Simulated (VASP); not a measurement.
Input of a VASP 6.6.1 run:

File POSCAR:

```
TaRu
1.0
    2.6880199043      0.0000000000      0.0000000000
    0.0000000000      2.6880199043      0.0000000000
    0.0000000000      0.0000000000      2.6880199043
Ta Ru
1 1
Direct
    0.5000000000      0.5000000000      0.5000000000
    0.0000000000      0.0000000000      0.0000000000
```

INCAR.step1

```
PREC = Accurate ; ENCUT = 550
ISMEAR = -1 ; SIGMA = 0.05
LREAL = F ; LASPH = T
NELM = 120 ; NBANDS = 20
GGA = PE ; ALGO = Normal
EDIFF = 1E-5 ; LWAVE = T
LCHARG = F ; GGA_COMPAT = F
```

File INCAR.step2:

```
PREC = Accurate ; ENCUT = 550
EDIFF = 1E-6 ; ISMEAR = -1
SIGMA = 0.05 ; LREAL = F
LASPH = T ; NELM = 120
ALGO = Normal ; ISIF = 2
LWAVE = F ; LCHARG = F
METAGGA = R2SCAN ; LMIXTAU = T
NBANDS = 20 ; ISTART = 1
GGA_COMPAT = F
```

KPOINTS

```
Automatic mesh
0
Gamma
  11 11 11
  0.5 0.5 0.5
```

Potentials or basis: VASP PAW PBE potentials, release 64 (Ta_pv, Ru_pv).

Run with:

```sh
$ cat potpaw_PBE.64/Ta_pv/POTCAR potpaw_PBE.64/Ru_pv/POTCAR > POTCAR
$ cp INCAR.step1 INCAR
$ mpirun -np 1 vasp_std > vasp.out
$ cp INCAR.step2 INCAR
$ mpirun -np 1 vasp_std > vasp.out
```

(1) Predict the band gap on the k mesh.

(2) Predict the pressure.

Results:

(1) zero (an odd number of electrons rules out a gap without spin polarisation).

(2) 357.7 GPa.

Caveat: the cell stands under pressure; an empty level that is flat over the whole mesh can mark a ghost state of the potentials, or a narrow d or f band; the PAW data sets were made with another functional, which shifts forces and pressure a little; spin-orbit coupling is left out, which moves the levels of the heavy elements.

Cost: the r2SCAN single point behind this (2 atoms in its input) took 63 s on one MPI rank of Intel Xeon 8481C. The machine was shared, so the time is rough.
